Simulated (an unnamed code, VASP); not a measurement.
# Mg (hcp): VASP beside the unnamed code, part 2 of 2

One calculation is typed for both programs; each brings its own data sets. How far apart do they land? The cell is taken from a series of runs on this material, whose earlier steps may have relaxed, scaled, displaced or heated it; both programs get it as it stands.

VASP 6.6.1 and the unnamed code.

So far. Step 2 (VASP: single point, PBE0): The run ends at a pressure of 0.30 GPa.

## Step 3: unnamed code: single point, PBE0

Level of this step: the unnamed code beside VASP: Kohn-Sham DFT, plane waves, PBE0 (unnamed code).

The unnamed code runs on its default PAW (the set named soft_2) files.

The same cell, functional, mesh and smearing now go to the unnamed code.

File input.yaml:

```yaml
crystal:
  lattice:
    - [3.1714325566, 0.0, 0.0]
    - [-1.5857162783, 2.7465411604, 0.0]
    - [0.0, 0.0, 5.1672380617]
  atoms:
    - { symbol: Mg, position: [0.3333333333, 0.6666666667, 0.25] }
    - { symbol: Mg, position: [0.6666666667, 0.3333333333, 0.75] }
basis:
  ecutwfc: 420
  xc_grid: 2
hamiltonian:
  xc: pbe0
kpoints:
  mp_grid: { grid: [8, 8, 5] }
scf:
  occupations: { method: fermi_dirac, width: 0.05 }
  max_iter: 150
output:
  forces: true
  stress: true
checkpoint:
  write: "../Mg.pbe0.run"
  compress: false
  write_wavefunctions: false
  write_every: 100000
```

Started as:

```console
$ dft run input.yaml --threads 8 --pin off --max-ram 13189MiB --backend cpu --events-out ev --progress --plain --runs-dir out
```

Numbers of over 12 decimals in the logs are rounded to 6 here.

The program printed:

```text
Warning: output.stress: scf.convergence.dr2_threshold = 1e-7 eV (the SCF's general default) is looser than the 2e-10 eV advised for a printed stress (1e-10 eV for each atom of the cell: 2). What an SCF threshold leaves in a stress goes as its square root, and in the free energy as the threshold itself, and one threshold admits the most on a small cell: [figures from the program's tests cut] Set scf.convergence.dr2_threshold to 2e-10 eV or tighter. The threshold is an SCF's pass mark: one that does not reach it within its budget of iterations ends unconverged, or closes short of it on a stop that the run arms, and scf.convergence.dr2_threshold's page says what that costs each kind of run
Warning: output.stress: scf.exx.energy_threshold = 1e-6 eV is looser than the 2e-8 eV advised for a stress under a hybrid functional (1e-8 eV for each atom of the cell: 2). Every SCF of the exchange loop can meet its threshold on dr2 while the loop round them stops early: no threshold on dr2 bounds what that leaves in the stress. Set scf.exx.energy_threshold to 2e-8 eV or tighter. The threshold is the loop's pass mark: a loop that does not reach it within its budget of cycles ends unconverged, and scf.exx.energy_threshold's page has the law
Engine: dft, x86_64-unknown-linux-gnu
Pseudopotentials: kind: paw
Pseudopotential: Mg, paw, valence charge 10, recommended cutoff 420 eV (normal), Mg.paw
Functional definition: PBE0
  parameter a = 0.25
  parameter kappa = 0.804
  parameter beta = 0.066725
  exchange = (1 - a)*pbe_x(kappa = kappa, mu = beta*pi^2/3) + a*exact_x
  correlation = pbe_c(beta = beta)
Crystal: 2 atoms, lattice volume = 45.009 Å³
Basis set: ecut = 420 eV, 881 PW (Γ), exchange–correlation on 48×48×72 points (8 copies of the dense FFT grid, shifted against one another)
Bands: 14, of which v1, the nominal top of the filled ones, is band 10 counted from 1 (9 counted from 0)
Symmetry: 24 space group operations
Space group: P63/mmc (ITA 194), of the structure as read, at distance tolerance 3.6e-5 Å
k-points: 30 of 320
Non-local potential: Mg, projectors of the file, l = 0: 3, l = 1: 2, l = 2: 1
PAW form: soft (Blöchl's): semilocal exchange-correlation on the pseudo side does not see the compensation charge
PAW frozen core: Mg, regenerated for the run's functional, and the local potential with it (the file was generated under x = pbe(κ = 0.804, μ = 0.219515), c = pbe(β = 0.066725))
PAW one-centre angular grid: Mg, 110 points (default); XC on 64 Gauss nodes
Initial density: superposition of atomic densities (neutral atoms: chi_scale 0, normalization atom), corrected by the library's trained network
Initial wavefunctions: pseudopotential atomic-orbital guess
Functional: x = pbe(κ = 0.804, μ = 0.219515), c = pbe(β = 0.066725), warm-up for x = 0.75 pbe(κ = 0.804, μ = 0.219515) + 0.25 exact, c = pbe(β = 0.066725)
SCF iter   1: F=—  HF=-3847.630736 eV  |F-HF|=—  |Δ(HF+E_count)|=         —  Δρ=1.32e-3  dr2=1.06e-3  ethr=1.77e-3  ⟨swp⟩=11.6  Hψ=2196  notcnv=0
preconditioner: auto → none  [insulator: Δε(μ)=0.297 eV  Ē_g=7.023 eV  σ=0.050 eV  W_gap=0.62  n_scr=8 (ndim 8)  ℏωp=11.1 eV  f_vac=0.000  D(μ)=0.64/eV (n_scr^D=2)]
SCF iter   2: F=—  HF=-3847.630765 eV  |F-HF|=—  |Δ(HF+E_count)|=   2.93e-5  Δρ=6.23e-4  dr2=2.31e-4  ethr=5.32e-6  ⟨swp⟩=3.7  Hψ=919  notcnv=0  defer=8
iter 3 solved again at ethr=8.10e-10 eV; its pass at ethr=1.15e-6 eV (dr2=1.62e-7 eV) is discarded
SCF iter   3: F=—  HF=-3847.630751 eV  |F-HF|=—  |Δ(HF+E_count)|=   1.41e-5  Δρ=2.86e-5  dr2=1.43e-7  ethr=8.10e-10  ⟨swp⟩=4.2  Hψ=2101  notcnv=0  defer=3
eigensolver tolerance schedule: the retry pair's looser diagonalisation over-reported the residual by 0.13 of it (diagonalisation noise at 0.13 of the residual, at the tolerance the schedule requests for it); recorded, not acted on — ethr = c·dr2/N_el stays at c = 1.0e-1
SCF iter   4: F=—  HF=-3847.630751 eV  |F-HF|=—  |Δ(HF+E_count)|=   5.89e-8  Δρ=8.99e-6  dr2=1.56e-8  ethr=7.16e-10  ⟨swp⟩=3.1  Hψ=1002  notcnv=0  defer=3
SCF iter   5: F=-3847.630751 eV  HF=-3847.630751 eV  |F-HF|=5.91e-11  |Δ(HF+E_count)|=   1.63e-8  Δρ=8.71e-7  dr2=2.25e-10  ethr=7.78e-11  ⟨swp⟩=3.1  Hψ=799  notcnv=0  defer=2
SCF 1 converged in 5 iterations: F = -3847.630751 eV  dr2 = 2.25e-10
  greatest PAW one-centre occupation: 1.000 electrons in one spin orbital (limit 2), on the Mg atom at site 1 (counted from 0), in its partial waves of l = 0
Initial density: handed on by an earlier stage of this run
Initial wavefunctions: those handed on with the density
Functional: x = 0.75 pbe(κ = 0.804, μ = 0.219515) + 0.25 exact, c = pbe(β = 0.066725)
Frozen-core exchange: fock
iter 1 solved again at ethr=1.11e-5 eV; its pass at ethr=1.00e-1 eV (dr2=2.22e-3 eV) is discarded
SCF iter   1: F=—  HF=-3848.450259 eV  |F-HF|=—  |Δ(HF+E_count)|=         —  Δρ=3.98e-3  dr2=3.46e-3  ethr=1.11e-5  ⟨swp⟩=4.5  Hψ=2262  notcnv=0
preconditioner: auto → none  [insulator: Δε(μ)=0.547 eV  Ē_g=8.597 eV  σ=0.050 eV  W_gap=0.60  n_scr=8 (ndim 8)  ℏωp=11.1 eV  f_vac=0.000  D(μ)=0.58/eV (n_scr^D=2)]
SCF iter   2: F=—  HF=-3848.447207 eV  |F-HF|=—  |Δ(HF+E_count)|=   3.05e-3  Δρ=1.11e-3  dr2=1.22e-3  ethr=1.11e-5  ⟨swp⟩=3.0  Hψ=973  notcnv=0
SCF iter   3: F=—  HF=-3848.447021 eV  |F-HF|=—  |Δ(HF+E_count)|=   1.86e-4  Δρ=1.41e-4  dr2=9.78e-4  ethr=1.14e-6  ⟨swp⟩=3.0  Hψ=963  notcnv=0
[...]
SCF 2 converged in 4 iterations: F = -3848.447021 eV  dr2 = 2.56e-9
hybrid outer 1: dexx = +2.721e-3 eV, tail = 4.39e-3 eV
Frozen-core exchange: fock
[...]
preconditioner: auto → none  [metal: Δε(μ)=0.099 eV  Ē_g=8.610 eV  σ=0.050 eV  W_gap=0.45  n_scr=8 (ndim 8)  ℏωp=11.1 eV  f_vac=0.000  D(μ)=0.46/eV (n_scr^D=2)]
[...]
SCF 3 converged in 4 iterations: F = -3848.450625 eV  dr2 = 9.79e-10
  Residual-converged pass: ⟨swp⟩=3.0  Hψ=821  notcnv=0  max |occ|·‖R‖ = 2.4e-6 eV (tolerance 2.4e-6 eV)  dr2=9.90e-10  dr2_onsite=1.86e-10  max |Δocc| = 4.2e-12
hybrid outer 2: dexx = +8.577e-4 eV, tail = 2.36e-3 eV, Δε = 6.82e-2 eV (about 1.15e-1 eV left of the loop's levels)
Frozen-core exchange: fock
[...]
preconditioner: auto → none  [insulator: Δε(μ)=0.243 eV  Ē_g=8.612 eV  σ=0.050 eV  W_gap=0.84  n_scr=8 (ndim 8)  ℏωp=11.1 eV  f_vac=0.000  D(μ)=0.21/eV (n_scr^D=0)]
SCF iter   2: F=-3848.453226 eV  HF=-3848.453230 eV  |F-HF|=3.31e-6  |Δ(HF+E_count)|=   8.69e-4  Δρ=1.10e-4  dr2=1.98e-5  ethr=5.37e-8  ⟨swp⟩=3.1  Hψ=787  notcnv=0
SCF 4 stopped early in 2 iterations: F = -3848.453226 eV  dr2 = 1.98e-5
hybrid outer 3: dexx = +1.144e-3 eV, tail = inf eV, Δε = 1.86e-1 eV (about 3.31e-2 eV left of the loop's levels)
Frozen-core exchange: fock
SCF iter   1: F=—  HF=-3848.453232 eV  |F-HF|=—  |Δ(HF+E_count)|=         —  Δρ=7.02e-5  dr2=8.17e-6  ethr=1.08e-6  ⟨swp⟩=2.8  Hψ=868  notcnv=0
preconditioner: auto → none  [insulator: Δε(μ)=0.382 eV  Ē_g=8.614 eV  σ=0.050 eV  W_gap=0.92  n_scr=8 (ndim 8)  ℏωp=11.1 eV  f_vac=0.000  D(μ)=0.13/eV (n_scr^D=0)]
SCF iter   2: F=—  HF=-3848.453231 eV  |F-HF|=—  |Δ(HF+E_count)|=   9.03e-7  Δρ=2.85e-5  dr2=5.68e-6  ethr=1.44e-8  ⟨swp⟩=2.5  Hψ=743  notcnv=0
SCF iter   3: F=—  HF=-3848.453378 eV  |F-HF|=—  |Δ(HF+E_count)|=   1.47e-4  Δρ=1.15e-5  dr2=3.44e-7  ethr=2.37e-9  ⟨swp⟩=3.3  Hψ=919  notcnv=0  defer=1
SCF iter   4: F=—  HF=-3848.453378 eV  |F-HF|=—  |Δ(HF+E_count)|=   2.89e-8  Δρ=1.31e-6  dr2=2.55e-7  ethr=4.05e-10  ⟨swp⟩=3.0  Hψ=815  notcnv=0  defer=2
SCF iter   5: F=—  HF=-3848.453379 eV  |F-HF|=—  |Δ(HF+E_count)|=   9.08e-7  Δρ=3.25e-6  dr2=4.50e-8  ethr=3.25e-12  ⟨swp⟩=4.4  Hψ=1480  notcnv=0  defer=3
Mixer restart at iter 5: flushing history
SCF iter   6: F=-3848.453379 eV  HF=-3848.453379 eV  |F-HF|=7.58e-10  |Δ(HF+E_count)|=   1.16e-7  Δρ=1.53e-6  dr2=7.43e-9  ethr=3.25e-12  ⟨swp⟩=3.9  Hψ=852  notcnv=0  defer=3
SCF 5 converged in 6 iterations: F = -3848.453379 eV  dr2 = 7.43e-9
  Residual-converged pass: ⟨swp⟩=2.0  Hψ=700  notcnv=0  max |occ|·‖R‖ = 2.3e-6 eV (tolerance 2.4e-6 eV)  dr2=7.43e-9  dr2_onsite=7.79e-12  max |Δocc| = 3.4e-13
hybrid outer 4: dexx = +1.296e-5 eV, tail = inf eV, Δε = 3.01e-2 eV (about 4.05e-3 eV left of the loop's levels)
Frozen-core exchange: fock
SCF iter   1: F=—  HF=-3848.453380 eV  |F-HF|=—  |Δ(HF+E_count)|=         —  Δρ=3.34e-6  dr2=1.75e-8  ethr=2.36e-9  ⟨swp⟩=4.3  Hψ=929  notcnv=0
preconditioner: auto → none  [insulator: Δε(μ)=0.376 eV  Ē_g=8.615 eV  σ=0.050 eV  W_gap=0.90  n_scr=8 (ndim 8)  ℏωp=11.1 eV  f_vac=0.000  D(μ)=0.13/eV (n_scr^D=0)]
SCF iter   2: F=-3848.453380 eV  HF=-3848.453380 eV  |F-HF|=1.89e-9  |Δ(HF+E_count)|=   2.69e-8  Δρ=2.38e-6  dr2=5.36e-9  ethr=3.78e-11  ⟨swp⟩=2.6  Hψ=756  notcnv=0  defer=6
SCF 6 converged in 2 iterations: F = -3848.453380 eV  dr2 = 5.36e-9
  Residual-converged pass: ⟨swp⟩=3.0  Hψ=801  notcnv=0  max |occ|·‖R‖ = 2.4e-6 eV (tolerance 2.4e-6 eV)  dr2=5.37e-9  dr2_onsite=1.50e-11  max |Δocc| = 6.0e-12
hybrid outer 5: dexx = +4.494e-8 eV, tail = 1.12e-8 eV, Δε = 1.45e-3 eV (about 6.25e-4 eV left of the loop's levels), ΔF = 2.78e-17 eV/Å (tail 1.17e-3)
hybrid SCF converged: 5 outer / 18 inner (+5 warm-up), last move |dexx| = 4.49e-8 eV, tail = 1.12e-8 eV
Stability not checked: this state was not tested for a lower state beside it, because the functional holds exact exchange (a hybrid, or Hartree-Fock), whose exchange loop this test does not read (fock_operator; see scf.lower_state_search)
Free energy (F): -3848.453380 eV
Frozen-core exchange: fock
Harris-Foulkes:  -3848.453380 eV  (|F-HF|=1.89e-9)
Internal energy: -3848.452054 eV  (E = F + TS)
E sigma→0 (E₀):  -3848.452717 eV
Entropy (-TS):   -0.001326 eV (-0.663 meV/atom)
Fermi energy:    5.766579 eV
--- Per-component energies (eV) ---
  E_band       = -787.019394
  E_kinetic    = 149.872972
  E_local      = -3226.012953  (includes V_loc(G=0)·N_el)
  E_nonlocal   = 190.076364
  E_hartree    = 1152.500740
  E_xc         = -44.225175
  E_vxc        = -56.955959  (∫ρ·V_xc dr)
  E_exx        = -110.123000  (= α·E_x^exact, valence–valence)
  E_paw        = -487.424497  (= ΣΔE_a)
  E_vpaw       = 71.244598  (= ΣTr[D̂ρ^β])
  E_aug_tail   = -0.000006  (compensation charges beyond the density's cutoff)
  E_ewald      = -1473.047522
  E_core_change = -0.068978  (= ΣΔE_core)
  E_smearing   = -0.001326  (= −TS)
  E_closure    = 0.000001  (closes the sum)
  Σ components = -3848.453380   (vs F -3848.453380, Δ=-4.55e-13)
--- Forces (eV/Å), atoms counted from 1 ---
  atom   1  Mg     0.00000000     0.00000000     0.00000000
  atom   2  Mg     0.00000000    -0.00000000    -0.00000000
  max |Σ_I F_I| component: 1.85e-17 eV/Å
--- Stress (GPa, compression-positive) ---
        0.261866      -0.000000       0.000000
       -0.000000       0.261866       0.000000
        0.000000       0.000000       1.022924
  P = ⅓ Tr σ = 0.5156 GPa (5.156 kbar)
--- Band table (eV; the first three rows and the last of 30) ---
  k-point 0: bands = [... 6 lower, -40.9509, -40.9509, -2.7692, 3.4859, 4.1202, 18.0919, 18.0919]
  k-point 1: bands = [... 6 lower, -40.9514, -40.9514, -2.5075, 1.3691, 7.0432, 16.8253, 18.2681]
  k-point 2: bands = [... 6 lower, -40.9526, -40.9526, -1.7304, -0.4319, 10.1654, 13.4304, 18.7101]
  k-point 29: bands = [... 6 lower, -40.9626, -40.9616, 4.9612, 4.9918, 6.7869, 6.9500, 8.7318]
  guard bands above this table: 1 of the run's 14 bands, where the rule asks 2: the bands that hold charge and the lowest empty level above them stay in the table. The solve was not asked for them (output.publish_guard_bands: true or output.eigenvalues: true publishes all)
```

It took 26 s on 8 threads of AMD EPYC 7R43 (Zen 3), shared host.

The run ends at a pressure of 0.52 GPa.

## Step 4: Side by side

Known differences besides the potentials themselves: exact exchange at q = 0 is treated differently, which shows on coarse meshes; VASP keeps PBE cores, the unnamed code makes them for the functional; the data sets hold 20 valence electrons in the unnamed code (on its default PAW (the set named soft_2) files) and 4 in VASP; the cutoff is 420 eV in the unnamed code and 400 eV in VASP; VASP takes a coarser grid for exact exchange (PRECFOCK = Fast). Total energies have different zeros and are not compared.

Compared:

```
      quantity  unnamed  VASP  difference
pressure (GPa)    0.52  0.30       +0.22
```

## Step 5: Outcome

| Property | Result |
| --- | --- |
| difference in pressure (single point, PBE0) | 0.22 GPa |

The difference in pressure is 0.22 GPa (single point, PBE0), within the 1 GPa picked in this series as the mark of a large difference. The data sets hold unlike numbers of valence electrons (20 in the unnamed code and 4 in VASP), so part of the differences may come from the potentials. Such differences can come from data sets, numerical settings and the points named under the comparisons, not from the functional's error against experiment.

[Lines on the potential files, build, host, timing and source positions are cut from VASP's logs without a mark.]

[Logs are printed without paths, hosts, clocks, repeated set-up lines and the standing remarks that a program may print on its own settings, such as how far it seeks lower states.]

[Hosts, paths, dates, database ids (printed as entryN), source tags and the programs' standing remarks are cut or masked in the printed files.]

[VASP runs that did not converge can be left out without a line of their own.]
